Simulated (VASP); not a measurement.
# LaFeSb2 (P4/nmm) in VASP: single point with r2SCAN

Aim: the single point of LaFeSb2 with r2SCAN.

All numbers are computed with VASP 6.6.1; they aren't measurements. Logs are shortened: lines on timing, memory, paths and dates and some standing lists are left out, and cuts for length are marked.

## (1) The cell of the first run

The structure is tetragonal, space group P4/nmm (No. 129). Conventional cell: a = 4.379 Å, b = 4.379 Å, c = 10.175 Å, α = 90.00°, β = 90.00°, γ = 90.00°. La (site symmetry 4mm) has 4 Fe at 3.30 Å and 9 Sb at 3.31 to 3.77 Å within 4.3 Å. Within 3.4 Å of Fe (site symmetry -4m2) lie 4 Sb at 2.54 Å and 4 Fe at 3.10 Å and 4 La at 3.30 Å. Sb (site symmetry -4m2) has 4 Sb at 3.10 Å and 4 La at 3.41 Å within 4.1 Å. Within 3.4 Å of Sb (site symmetry 4mm) lie 4 Fe at 2.54 Å and 4 La at 3.31 Å.

## (2) Single point, r2SCAN, collinear spin, antiferromagnetic start

File POSCAR:

```
LaFeSb2
1.0
    4.3793680000      0.0000000000      0.0000000000
    0.0000000000      4.3793680000      0.0000000000
    0.0000000000      0.0000000000     10.1753750000
La Fe Sb
2 2 4
Direct
    0.0000000000      0.5000000000      0.7431680000
    0.5000000000      0.0000000000      0.2568320000
    0.5000000000      0.5000000000      0.5000000000
    0.0000000000      0.0000000000      0.5000000000
    0.5000000000      0.5000000000      0.0000000000
    0.0000000000      0.0000000000      0.0000000000
    0.0000000000      0.5000000000      0.3726170000
    0.5000000000      0.0000000000      0.6273830000
```

File INCAR.step1:

```
SYSTEM = LaFeSb2
PREC = Accurate
ENCUT = 520
ISMEAR = -1
SIGMA = 0.05
LREAL = .FALSE.
LASPH = .TRUE.
NELM = 150
ISPIN = 2
MAGMOM = 0 0 2.2 -2.2 0 0 0 0
LMAXMIX = 6
NBANDS = 43
GGA = PE
ALGO = Normal
EDIFF = 1E-4
LWAVE = .TRUE.
LCHARG = .FALSE.
KPAR = 4
```

File INCAR.step2:

```
SYSTEM = LaFeSb2
PREC = Accurate
ENCUT = 520
EDIFF = 1E-6
ISMEAR = -1
SIGMA = 0.05
LREAL = .FALSE.
LASPH = .TRUE.
NELM = 150
ALGO = Normal
ISIF = 2
LWAVE = .FALSE.
LCHARG = .FALSE.
ISPIN = 2
MAGMOM = 0 0 2.2 -2.2 0 0 0 0
LORBIT = 11
LMAXMIX = 6
METAGGA = R2SCAN
LMIXTAU = .TRUE.
NBANDS = 43
ISTART = 1
KPAR = 4
```

File KPOINTS:

```
Automatic mesh
0
G
  8 8 4
  0 0 0
```

Potentials or basis: VASP PAW PBE potentials, release 64 (La, Fe, Sb).

Started as:

```console
cat potpaw_PBE.64/La/POTCAR potpaw_PBE.64/Fe/POTCAR potpaw_PBE.64/Sb/POTCAR > POTCAR
cp INCAR.step1 INCAR
mpirun -np 4 vasp_std > vasp.out
cp INCAR.step2 INCAR
mpirun -np 4 vasp_std > vasp.out
```

OUTCAR:

```text
SYSTEM = LaFeSb2
   PREC = Accurate
   ENCUT = 520
   EDIFF = 1E-6
   ISMEAR = -1
   LREAL = .FALSE.
   LASPH = .TRUE.
   NELM = 150
   ISIF = 2
   ISPIN = 2
   LORBIT = 11
   METAGGA = R2SCAN
   ISTART = 1

 ion  position               nearest neighbor table
   1  0.000  0.500  0.743-   3 3.30   4 3.30   4 3.30   3 3.30   8 3.31   8 3.31   8 3.31   8 3.31
                             6 3.41   5 3.41   6 3.41   5 3.41
   2  0.500  0.000  0.257-   3 3.30   4 3.30   3 3.30   4 3.30   7 3.31   7 3.31   7 3.31   7 3.31
                             6 3.41   6 3.41   5 3.41   5 3.41
   3  0.500  0.500  0.500-   7 2.54   8 2.54   8 2.54   7 2.54   4 3.10   4 3.10   4 3.10   4 3.10
                             1 3.30   2 3.30   2 3.30   1 3.30
   4  0.000  0.000  0.500-   7 2.54   8 2.54   7 2.54   8 2.54   3 3.10   3 3.10   3 3.10   3 3.10
                             2 3.30   1 3.30   2 3.30   1 3.30
   5  0.500  0.500  0.000-   6 3.10   6 3.10   6 3.10   6 3.10   2 3.41   1 3.41   1 3.41   2 3.41

   6  0.000  0.000  0.000-   5 3.10   5 3.10   5 3.10   5 3.10   2 3.41   2 3.41   1 3.41   1 3.41

   7  0.000  0.500  0.373-   3 2.54   4 2.54   4 2.54   3 2.54   2 3.31   2 3.31   2 3.31   2 3.31

   8  0.500  0.000  0.627-   3 2.54   4 2.54   3 2.54   4 2.54   1 3.31   1 3.31   1 3.31   1 3.31

  LATTYP: Found a simple tetragonal cell.
 ALAT       =     4.3793680000
 C/A-ratio  =     2.3234802373

  Lattice vectors:

 A1 = (   4.3793680000,   0.0000000000,   0.0000000000)
 A2 = (   0.0000000000,   4.3793680000,   0.0000000000)
 A3 = (   0.0000000000,   0.0000000000,  10.1753750000)

Analysis of symmetry for initial positions (statically):
=====================================================================
 Subroutine PRICEL returns:
 Original cell was already a primitive cell.

 Routine SETGRP: Setting up the symmetry group for a
 simple tetragonal supercell.

 Subroutine GETGRP returns: Found 16 space group operations
 (whereof  8 operations were pure point group operations)
 out of a pool of 16 trial point group operations.

The static configuration has the point symmetry D_2d.
 The point group associated with its full space group is D_4h.

Analysis of symmetry for dynamics (positions and initial velocities):
=====================================================================
 Subroutine PRICEL returns:
 Original cell was already a primitive cell.

[... 179 lines left out ...]
  ext. energy  EPLUGINS =         0.00000000
  ---------------------------------------------------
  free energy    TOTEN  =      -196.02041037 eV

  energy without entropy =     -195.97112687  energy(sigma->0) =     -195.99576862

 E-fermi :   8.3694     XC(G=0): -11.0171

 val. band max:        8.3572533496   @ k =   0.3750   0.0000   0.0000
 cond. band min:       8.3825552315   @ k =   0.3750   0.1250   0.5000
 fundamental gap:      0.0253018819
 Fermi energy:         8.3693767723

 spin component 1

 k-point     1 :       0.0000    0.0000    0.0000
  band No.  band energies     occupation
      1     -25.5102      1.00000
      2     -25.5085      1.00000
      3      -9.0522      1.00000
      4      -8.9094      1.00000
      5      -8.7940      1.00000
      6      -8.7940      1.00000
[... 1045 lines left out ...]
     40      10.8306      0.00000
     41      10.9032      0.00000

 [... further k-points ...]

 spin component 2

 k-point     1 :       0.0000    0.0000    0.0000
  band No.  band energies     occupation
      1     -25.5102      1.00000
      2     -25.5085      1.00000
      3      -9.0522      1.00000
      4      -8.9094      1.00000
      5      -8.7940      1.00000
      6      -8.7940      1.00000
[... 1045 lines left out ...]
     40      10.8298      0.00000
     41      10.9028      0.00000

 [... further k-points ...]

 [bands above 41 left out]

------------------------ aborting loop because EDIFF is reached ----------------------------------------

  FORCE on cell =-STRESS in cart. coord.  units (eV):
  Direction    XX          YY          ZZ          XY          YZ          ZX
  --------------------------------------------------------------------------------------
  -------------------------------------------------------------------------------------
  Total        4.6478060      4.6478060      3.3189064      0.0000000      0.0000000     -0.0000000
  in kB       38.1579703     38.1579703     27.2478526      0.0000000      0.0000000     -0.0000000
  external PRESSURE =      34.5212644 kB  Pullay stress =       0.0000000 kB

 VOLUME and BASIS-vectors are now :
 -----------------------------------------------------------------------------
  energy-cutoff  :      520.00
  volume of cell :      195.15
      direct lattice vectors                 reciprocal lattice vectors
     4.379368000  0.000000000  0.000000000     0.228343450  0.000000000  0.000000000
     0.000000000  4.379368000  0.000000000     0.000000000  0.228343450  0.000000000
     0.000000000  0.000000000 10.175375000     0.000000000  0.000000000  0.098276476

 POSITION                                       TOTAL-FORCE (eV/Angst)
 -----------------------------------------------------------------------------------
      0.00000      2.18968      7.56201        -0.000000      0.000000      0.371471
      2.18968      0.00000      2.61336         0.000000     -0.000000     -0.371471
      2.18968      2.18968      5.08769        -0.000000     -0.000000      0.000000
      0.00000      0.00000      5.08769        -0.000000      0.000000      0.000000
      2.18968      2.18968      0.00000        -0.000000      0.000000      0.000000
      0.00000      0.00000      0.00000        -0.000000     -0.000000      0.000000
      0.00000      2.18968      3.79152        -0.000000      0.000000     -0.625796
      2.18968      0.00000      6.38386        -0.000000     -0.000000      0.625796
 -----------------------------------------------------------------------------------
    total drift:                                0.000000     -0.000000      0.000000

  FREE ENERGIE OF THE ION-ELECTRON SYSTEM (eV)
  ---------------------------------------------------
  free  energy   TOTEN  =      -196.0204103731 eV

  energy  without entropy=     -195.9711268661  energy(sigma->0) =     -195.99576862

 total charge

# of ion       s       p       d       f       tot
--------------------------------------------------
    1        1.985   5.673   0.729   0.123   8.509
    2        1.985   5.673   0.729   0.123   8.509
    3        0.396   0.445   6.365   0.000   7.206
    4        0.396   0.445   6.365   0.000   7.206
    5        1.153   1.249   0.034   0.000   2.435
    6        1.153   1.249   0.034   0.000   2.435
    7        1.086   1.441   0.066   0.000   2.593
    8        1.086   1.441   0.066   0.000   2.593
--------------------------------------------------
tot          9.240  17.614  14.388   0.246  41.487

 magnetization (x)

# of ion       s       p       d       f       tot
--------------------------------------------------
    1        0.000   0.000   0.000   0.000   0.000
    2        0.000   0.000   0.000   0.000   0.000
    3        0.029   0.054   2.194   0.000   2.276
    4       -0.029  -0.054  -2.194   0.000  -2.276
    5       -0.003   0.017  -0.000   0.000   0.014
    6        0.003  -0.017   0.000   0.000  -0.014
    7        0.000   0.000   0.000   0.000   0.000
    8        0.000   0.000   0.000   0.000   0.000
--------------------------------------------------
tot          0.000   0.000   0.000   0.000   0.000
```

Run time: 24 min. Hardware: 4 MPI ranks of Intel Xeon Platinum 8259CL at 2.50GHz (Skylake/Cascade Lake), shared host; peak memory 0.88 GiB.

What came out:

```yaml
Free_energy: -196.0204 eV
Pressure: 3.5 GPa
Largest_force: 0.626 eV/Å
Band_gap_on_the_k_mesh: zero (filled and empty bands overlap)
Net_moment: 0.00 μB per cell
Site_moments: La +0.00; Fe +2.28, -2.28; Sb +0.01, -0.01, +0.00 μB
Valence_electrons_inside_the_program's_atomic_spheres: La 8.51; Fe 7.21; Sb 2.44, 2.59
```

Forces on the atoms (eV/Å):
```
La   0.000  0.000  0.371
La   0.000  0.000 -0.371
Fe   0.000  0.000  0.000
Fe   0.000  0.000  0.000
Sb   0.000  0.000  0.000
Sb   0.000  0.000  0.000
Sb   0.000  0.000 -0.626
Sb   0.000  0.000  0.626
```

Caveat: the PAW data sets were made with another functional, which shifts forces and pressure a little; spin-orbit coupling is left out, which moves the levels of the heavy elements.
